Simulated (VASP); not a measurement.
# LaB2Ir3 in VASP: further runs

LaB2Ir3 is run at these levels: PBEsol; tasks: single point.

All numbers are computed with VASP 6.6.1; they aren't measurements. Logs are shortened: lines on timing, memory, paths and dates and some standing lists are left out, and cuts for length are marked.

### 1 The cell of the first run

Symmetry: P6/mmm, No. 191, hexagonal system. The conventional cell has a = 5.543 Å, b = 5.543 Å, c = 3.116 Å, α = 90.00°, β = 90.00°, γ = 120.00°. Within 4.1 Å of La (site symmetry 6/mmm) lie 2 La at 3.12 Å and 12 Ir at 3.18 Å and 6 B at 3.20 Å. B (site symmetry -6m2) has 6 Ir at 2.23 Å and 5 B at 3.12 to 3.20 Å and 3 La at 3.20 Å within 3.3 Å. Within 3.2 Å of Ir (site symmetry mmm) lie 4 B at 2.23 Å and 6 Ir at 2.77 to 3.12 Å and 4 La at 3.18 Å.

### 2 Single point, PBEsol

Contents of INCAR:

```
PREC = Accurate ; ENCUT = 520
EDIFF = 1E-6 ; ISMEAR = -1
SIGMA = 0.1 ; LREAL = F
LASPH = T ; NELM = 100
ALGO = Normal ; ISIF = 2
LWAVE = F ; LCHARG = F
GGA = PS ; NBANDS = 31
```

Contents of KPOINTS:

```
regular mesh
0
Gamma
  6 6 8
```

Contents of POSCAR:

```
LaB2Ir3
1.0
    5.5430000000      0.0000000000      0.0000000000
   -2.7715000000      4.8003790000      0.0000000000
    0.0000000000      0.0000000000      3.1160000000
La B Ir
1 2 3
Direct
    0.0000000000      0.0000000000      0.0000000000
    0.3333333333      0.6666666667      0.0000000000
    0.6666666667      0.3333333333      0.0000000000
    0.5000000000      0.0000000000      0.5000000000
    0.5000000000      0.5000000000      0.5000000000
    0.0000000000      0.5000000000      0.5000000000
```

Potentials or basis: VASP PAW PBE potentials, release 64 (La, B, Ir).

Run with:

```sh
$ cat potpaw_PBE.64/La/POTCAR potpaw_PBE.64/B/POTCAR potpaw_PBE.64/Ir/POTCAR > POTCAR
$ mpirun -np 1 vasp_std > vasp.out
```

OUTCAR:

```text
PREC = Accurate
   ENCUT = 520
   EDIFF = 1E-6
   ISMEAR = -1
   LREAL = F
   LASPH = T
   NELM = 100
   ISIF = 2
   GGA = PS

 ion  position               nearest neighbor table
   1  0.000  0.000  0.000-   4 3.18   4 3.18   4 3.18   4 3.18   5 3.18   6 3.18   6 3.18   6 3.18
                             6 3.18   5 3.18   5 3.18   5 3.18
   2  0.333  0.667  0.000-   6 2.23   6 2.23   5 2.23   5 2.23   4 2.23   4 2.23
   3  0.667  0.333  0.000-   6 2.23   6 2.23   5 2.23   5 2.23   4 2.23   4 2.23
   4  0.500  0.000  0.500-   2 2.23   3 2.23   2 2.23   3 2.23   5 2.77   6 2.77   5 2.77   6 2.77
                             1 3.18   1 3.18   1 3.18   1 3.18
   5  0.500  0.500  0.500-   2 2.23   3 2.23   2 2.23   3 2.23   6 2.77   6 2.77   4 2.77   4 2.77
                             1 3.18   1 3.18   1 3.18   1 3.18
   6  0.000  0.500  0.500-   2 2.23   3 2.23   2 2.23   3 2.23   5 2.77   5 2.77   4 2.77   4 2.77
                             1 3.18   1 3.18   1 3.18   1 3.18

  LATTYP: Found a hexagonal cell.
 ALAT       =     5.5430000000
 C/A-ratio  =     0.5621504600

  Lattice vectors:

 A1 = (   5.5430000000,   0.0000000000,   0.0000000000)
 A2 = (  -2.7715000000,   4.8003790000,   0.0000000000)
 A3 = (   0.0000000000,   0.0000000000,   3.1160000000)

Analysis of symmetry for initial positions (statically):
=====================================================================
 Subroutine PRICEL returns:
 Original cell was already a primitive cell.

 Routine SETGRP: Setting up the symmetry group for a
 hexagonal supercell.

 Subroutine GETGRP returns: Found 24 space group operations
 (whereof 24 operations were pure point group operations)
 out of a pool of 24 trial point group operations.

The static configuration has the point symmetry D_6h.

Analysis of symmetry for dynamics (positions and initial velocities):
=====================================================================
 Subroutine PRICEL returns:
 Original cell was already a primitive cell.

 Routine SETGRP: Setting up the symmetry group for a
 hexagonal supercell.

 Subroutine GETGRP returns: Found 24 space group operations
 (whereof 24 operations were pure point group operations)
 out of a pool of 24 trial point group operations.

The dynamic configuration has the point symmetry D_6h.

 Subroutine INISYM returns: Found 24 space group operations
 (whereof 24 operations are pure point group operations),
 and found     1 'primitive' translations

----------------------------------------------------------------------------------------

                                     Primitive cell

  volume of cell :      82.9121

  direct lattice vectors                    reciprocal lattice vectors
     5.543000000  0.000000000  0.000000000     0.180407721  0.104158442  0.000000000
    -2.771500000  4.800379000  0.000000000     0.000000000  0.208316885  0.000000000
     0.000000000  0.000000000  3.116000000     0.000000000  0.000000000  0.320924262

  length of vectors
     5.543000000  5.543000162  3.116000000     0.208316891  0.208316885  0.320924262

  position of ions in fractional coordinates (direct lattice)
     0.000000000  0.000000000  0.000000000
     0.333333333  0.666666667  0.000000000
     0.666666667  0.333333333  0.000000000
     0.500000000  0.000000000  0.500000000
     0.500000000  0.500000000  0.500000000
     0.000000000  0.500000000  0.500000000

  ion indices of the primitive-cell ions
   primitive index   ion index
                 1           1
                 2           2
                 3           3
                 4           4
                 5           5
                 6           6

----------------------------------------------------------------------------------------

 KPOINTS: regular mesh

Automatic generation of k-mesh.
 Grid dimensions read from file:
 generate k-points for:    6    6    8

 Generating k-lattice:

  Cartesian coordinates                     Fractional coordinates (reciprocal lattice)
     0.030067954  0.017359740  0.000000000     0.166666667 -0.000000000  0.000000000
     0.000000000  0.034719481  0.000000000     0.000000000  0.166666667  0.000000000
     0.000000000  0.000000000  0.040115533     0.000000000  0.000000000  0.125000000

  Length of vectors
     0.034719482  0.034719481  0.040115533

  Shift w.r.t. Gamma in fractional coordinates (k-lattice)
     0.000000000  0.000000000  0.000000000

 Subroutine IBZKPT returns following result:
 ===========================================

 Found     35 irreducible k-points:

 Following reciprocal coordinates:
            Coordinates               Weight
  0.000000  0.000000  0.000000      1.000000
  0.166667  0.000000  0.000000      6.000000
  0.333333  0.000000  0.000000      6.000000
  0.500000  0.000000  0.000000      3.000000
  0.166667  0.166667  0.000000      6.000000
  0.333333  0.166667  0.000000     12.000000
[... 16 lines left out ...]
  0.166667  0.000000  0.375000     12.000000
  0.333333  0.000000  0.375000     12.000000
 [... further k-points ...]
   k-points           NKPTS =     35   k-points in BZ     NKDIM =     35   number of bands    NBANDS=     31
   number of dos      NEDOS =    301   number of ions     NIONS =      6
   total plane-waves  NPLWV =  42336
   dimension x,y,z NGX =    42 NGY =   42 NGZ =   24
   dimension x,y,z NGXF=    84 NGYF=   84 NGZF=   48
   ions per type =               1   2   3
   NGX,Y,Z   is equivalent  to a cutoff of  12.60, 12.60, 12.80 a.u.
   NGXF,Y,Z  is equivalent  to a cutoff of  25.19, 25.19, 25.61 a.u.
 SYSTEM =  unknown system
   PREC   = accura    normal or accurate (medium, high low for compatibility)
   ISTART =      0    job   : 0-new  1-cont  2-samecut
   ICHARG =      2    charge: 1-file 2-atom 10-const
   ISPIN  =      1    spin polarized calculation?
   LNONCOLLINEAR =      F non collinear calculations
   LSORBIT =      F    spin-orbit coupling
   LASPH  =      T    aspherical Exc in radial PAW
   ENCUT  =  520.0 eV  38.22 Ry    6.18 a.u.  10.31 10.31  5.79*2*pi/ulx,y,z
   NELM   =    100;   NELMIN=  2; NELMDL= -5     # of ELM steps
   EDIFF  = 0.1E-05   stopping-criterion for ELM
   LREAL  =      F    real-space projection
   EDIFFG = 0.1E-04   stopping-criterion for IOM
   NSW    =      0    number of steps for IOM
   IBRION =     -1    ionic relax: 0-MD 1-quasi-New 2-CG
   NFREE  =      0    steps in history (QN), initial steepest desc. (CG)
   ISIF   =      2    stress and relaxation
   ISYM   =      2    0-nonsym 1-usesym 2-fastsym
   POTIM  = 0.5000    time-step for ionic-motion
   TEBEG  =    0.0;   TEEND  =   0.0 temperature during run
   PSTRESS=    0.0 pullay stress
   NELECT =      44.0000    total number of electrons
   NUPDOWN=      -1.0000    fix difference up-down
   EMIN   =  10.00;   EMAX   =-10.00  energy-range for DOS
   EFERMI =   0.00;   METHOD = LEGACY
   ISMEAR =    -1;   SIGMA  =   0.10  broadening in eV -4-tet -1-fermi 0-gaus
   EFERMI_NEDOS =   21; number of points for ismear=-14 and -15
   IALGO  =     38    algorithm
   IMIX   =      4    mixing-type and parameters
     AMIX     =   0.40;   BMIX     =  1.00
     AMIX_MAG =   1.60;   BMIX_MAG =  1.00
  volume/ion in A,a.u.               =      13.82        93.25
  Fermi-wavevector in a.u.,A,eV,Ry     =   1.325419  2.504678 23.901828  1.756735
  Thomas-Fermi vector in A             =   2.454881
   LORBIT       =      0    0 simple, 1 ext, 2 COOP (PROOUT), +10 PAW based schemes
   GGA     = PS    functional components
   LHFCALC =     F    Hartree Fock is set to
   AEXX    =    0.0000 exact exchange contribution
   IVDW    =     0    specifies the selected vdW correction
   LEPSILON=     F    determine dielectric tensor
   LRPA    =     F    only Hartree local field effects (RPA)
 non-spin polarized calculation
  energy-cutoff  :      520.00
  volume of cell :       82.91
 maximum number of plane-waves:      2280
 NGX is ok and might be reduce to    42
   NGX = 21   NGY = 21   NGZ = 11

 number of electron      44.0000000 magnetization

 Free energy of the ion-electron system (eV)
  ---------------------------------------------------
  ext. energy  EPLUGINS =         0.00000000
  ---------------------------------------------------
  free energy    TOTEN  =       -52.85974008 eV

  energy without entropy =      -52.77285117  energy(sigma->0) =      -52.81629562

 E-fermi :   9.8298     XC(G=0): -12.8348

 val. band max:        9.8133202493   @ k =   0.3333   0.1667   0.5000
 cond. band min:       9.8330802850   @ k =   0.3333   0.0000   0.5000
 fundamental gap:      0.0197600357
 Fermi energy:         9.8298485239

 k-point     1 :       0.0000    0.0000    0.0000
  band No.  band energies     occupation
      1     -22.3048      2.00000
      2      -6.1553      2.00000
      3      -6.1553      2.00000
      4      -4.6736      2.00000
      5      -2.0646      2.00000
      6       2.3498      2.00000
[... 23 lines left out ...]
     30      12.8388      0.00000
     31      13.0617      0.00000

 k-point     2 :       0.1667    0.0000    0.0000
  band No.  band energies     occupation
      1     -22.3026      2.00000
      2      -6.2303      2.00000
      3      -6.1764      2.00000
      4      -4.6785      2.00000
      5      -1.8104      2.00000
      6       1.7013      2.00000
[... 23 lines left out ...]
     30      12.8339      0.00000
     31      13.0935      0.00000

 k-point     3 :       0.3333    0.0000    0.0000
  band No.  band energies     occupation
      1     -22.2981      2.00000
      2      -6.3682      2.00000
      3      -6.2177      2.00000
      4      -4.6883      2.00000
      5      -1.1672      2.00000
      6       0.8214      2.00000
[... 703 lines left out ...]
     30      13.0956      0.00000
     31      13.2270      0.00000

 k-point    24 :       0.3333    0.0000    0.3750
  band No.  band energies     occupation
      1     -21.8996      2.00000
      2      -7.3827      2.00000
      3      -5.8332      2.00000
      4      -5.8210      2.00000
      5       0.5945      2.00000
      6       0.6733      2.00000
[... 23 lines left out ...]
     30      13.1742      0.00000
     31      13.2342      0.00000

 [... further k-points ...]

------------------------ aborting loop because EDIFF is reached ----------------------------------------

  FORCE on cell =-STRESS in cart. coord.  units (eV):
  Direction    XX          YY          ZZ          XY          YZ          ZX
  --------------------------------------------------------------------------------------
  -------------------------------------------------------------------------------------
  Total       -1.3496805     -1.3496806     -1.1192171      0.0000000      0.0000000      0.0000000
  in kB      -26.0809685    -26.0809705    -21.6275364      0.0000000      0.0000000      0.0000000
  external PRESSURE =     -24.5964918 kB  Pullay stress =       0.0000000 kB

 VOLUME and BASIS-vectors are now :
 -----------------------------------------------------------------------------
  energy-cutoff  :      520.00
  volume of cell :       82.91
      direct lattice vectors                 reciprocal lattice vectors
     5.543000000  0.000000000  0.000000000     0.180407721  0.104158442  0.000000000
    -2.771500000  4.800379000  0.000000000     0.000000000  0.208316885  0.000000000
     0.000000000  0.000000000  3.116000000     0.000000000  0.000000000  0.320924262

 POSITION                                       TOTAL-FORCE (eV/Angst)
 -----------------------------------------------------------------------------------
      0.00000      0.00000      0.00000        -0.000000      0.000000      0.000000
     -0.00000      3.20025      0.00000         0.000000     -0.000000     -0.000000
      2.77150      1.60013      0.00000        -0.000000      0.000000      0.000000
      2.77150      0.00000      1.55800        -0.000000      0.000000      0.000000
      1.38575      2.40019      1.55800        -0.000000      0.000000      0.000000
     -1.38575      2.40019      1.55800        -0.000000      0.000000      0.000000
 -----------------------------------------------------------------------------------
    total drift:                                0.000000     -0.000000     -0.000000

  FREE ENERGIE OF THE ION-ELECTRON SYSTEM (eV)
  ---------------------------------------------------
  free  energy   TOTEN  =       -52.8597400834 eV

  energy  without entropy=      -52.7728511664  energy(sigma->0) =      -52.81629562
```

Run time: 84 s. Hardware: 1 thread of Oxide Virtual Turin-like, shared host; peak memory 0.23 GiB.

What came out:

- Free energy: -52.8597 eV
- Pressure: -2.5 GPa
- Band gap on the k mesh: zero (bands 22 and 23 overlap by 0.72 eV)

Caveat: the PAW data sets were made with another functional, which shifts forces and pressure a little; spin-orbit coupling is left out, which moves the levels of the heavy elements.

### 3 Single point, PBEsol

Contents of INCAR:

```
SYSTEM = LaB2Ir3
ALGO = Normal
EDIFF = 1E-7
ENCUT = 520
GGA = PS
ISIF = 2
ISMEAR = -1
LASPH = .True.
LCHARG = .True.
LELF = .True.
LREAL = .False.
LVHAR = .True.
LWAVE = .False.
NBANDS = 31
NELM = 100
PREC = Accurate
SIGMA = 0.1
```

Contents of KPOINTS:

```
k-points
0
Gamma
  6 6 8
  0 0 0
```

Edit POSCAR of step 2 so:

```diff
@@ -12,3 +12,3 @@
     0.5000000000      0.0000000000      0.5000000000
-    0.5000000000      0.5000000000      0.5000000000
+    0.5000000000      0.5000000000      0.4679075738
     0.0000000000      0.5000000000      0.5000000000
```

Potentials or basis: VASP PAW PBE potentials, release 64 (La, B, Ir).

Run with:

```sh
$ cat potpaw_PBE.64/La/POTCAR potpaw_PBE.64/B/POTCAR potpaw_PBE.64/Ir/POTCAR > POTCAR
$ mpirun -np 1 vasp_std > vasp.out
```

Wall time 2.7 min (1 thread of Oxide Virtual Turin-like, shared host); peak memory 0.3 GiB.

Results (log left out):

```
Free energy            : -52.8295 eV
Pressure               : -2.1 GPa
Largest force          : 0.620 eV/Å
Band gap on the k mesh : zero (bands 22 and 23 overlap by 0.70 eV)
```

Forces in eV/Å, atoms in the order of the input:
```
La   0.000  0.000 -0.152
B   -0.059  0.034 -0.291
B    0.059 -0.034 -0.291
Ir   0.000  0.000  0.056
Ir   0.000  0.000  0.620
Ir   0.000  0.000  0.056
```

Stress tensor (GPa, compression positive):
```
-2.24 -0.09  0.00
-0.09 -2.34  0.00
 0.00  0.00 -1.72
```

Levels at points of the mesh, in eV from the Fermi level:
```csv
k point,band 19,band 20,band 21,band 22,band 23,band 24,band 25,band 26
"(0.00, 0.00, 0.00)",-1.03,-0.71,-0.60,-0.53,0.61,0.72,1.10,2.30
"(0.50, 0.00, 0.00)",-1.99,-1.92,-1.42,-0.91,0.14,1.61,2.08,2.10
"(0.50, 0.50, 0.00)",-1.99,-1.92,-1.40,-0.87,0.09,1.61,2.04,2.16
"(0.00, 0.00, 0.50)",-1.43,-1.40,-1.30,-1.24,-0.53,0.15,0.17,1.18
"(0.50, 0.00, 0.50)",-1.41,-1.24,-0.42,-0.34,-0.07,0.15,1.82,1.97
"(0.50, 0.50, 0.50)",-1.40,-1.24,-0.41,-0.36,-0.06,0.15,1.84,1.97
```

Caveat: the PAW data sets were made with another functional, which shifts forces and pressure a little; spin-orbit coupling is left out, which moves the levels of the heavy elements.

### 4 Single point, PBEsol

Contents of INCAR:

```
SYSTEM = LaB2Ir3
  PREC = Accurate
  ENCUT = 520
  EDIFF = 1E-7
  ISMEAR = -1
  SIGMA = 0.1
  LREAL = .FALSE.
  LASPH = .TRUE.
  NELM = 100
  ALGO = Normal
  ISIF = 2
  LWAVE = .FALSE.
  LCHARG = .FALSE.
  GGA = PS
  NBANDS = 31
```

Contents of KPOINTS:

```
Automatic mesh
0
G
  6 6 8
  0 0 0
```

Edit POSCAR of step 3 so:

```diff
@@ -12,3 +12,3 @@
     0.5000000000      0.0000000000      0.5000000000
-    0.5000000000      0.5000000000      0.4679075738
+    0.5000000000      0.5000000000      0.4839537869
     0.0000000000      0.5000000000      0.5000000000
```

Run with:

```sh
$ cat potpaw_PBE.64/La/POTCAR potpaw_PBE.64/B/POTCAR potpaw_PBE.64/Ir/POTCAR > POTCAR
$ mpirun -np 1 vasp_std > vasp.out
```

Run time: 2.8 min. Hardware: 1 thread of Oxide Virtual Turin-like, shared host; peak memory 0.3 GiB.

It converged, with:

- Free energy: -52.8523 eV
- Pressure: -2.4 GPa
- Largest force: 0.299 eV/Å
- Band gap on the k mesh: zero (bands 22 and 23 overlap by 0.71 eV)

Forces on the atoms (eV/Å):
```
La   0.000  0.000 -0.075
B   -0.015  0.009 -0.142
B    0.015 -0.009 -0.142
Ir   0.000  0.000  0.031
Ir   0.000  0.000  0.299
Ir   0.000  0.000  0.031
```

Stress tensor (GPa, compression positive):
```
-2.52 -0.02  0.00
-0.02 -2.55  0.00
 0.00  0.00 -2.05
```

Levels at points of the mesh, in eV from the Fermi level:
| k point | band 19 | band 20 | band 21 | band 22 | band 23 | band 24 | band 25 | band 26 |
| --- | --- | --- | --- | --- | --- | --- | --- | --- |
| (0.00, 0.00, 0.00) | -1.02 | -0.67 | -0.62 | -0.60 | 0.65 | 0.71 | 1.12 | 2.30 |
| (0.50, 0.00, 0.00) | -1.99 | -1.93 | -1.41 | -0.88 | 0.12 | 1.59 | 2.09 | 2.14 |
| (0.50, 0.50, 0.00) | -1.99 | -1.93 | -1.41 | -0.87 | 0.10 | 1.59 | 2.08 | 2.16 |
| (0.00, 0.00, 0.50) | -1.41 | -1.40 | -1.30 | -1.28 | -0.54 | 0.16 | 0.17 | 1.18 |
| (0.50, 0.00, 0.50) | -1.41 | -1.24 | -0.42 | -0.36 | -0.08 | 0.15 | 1.84 | 1.97 |
| (0.50, 0.50, 0.50) | -1.40 | -1.24 | -0.41 | -0.36 | -0.07 | 0.15 | 1.84 | 1.97 |

Caveat: the PAW data sets were made with another functional, which shifts forces and pressure a little; spin-orbit coupling is left out, which moves the levels of the heavy elements.

[end of part 1 of 2]
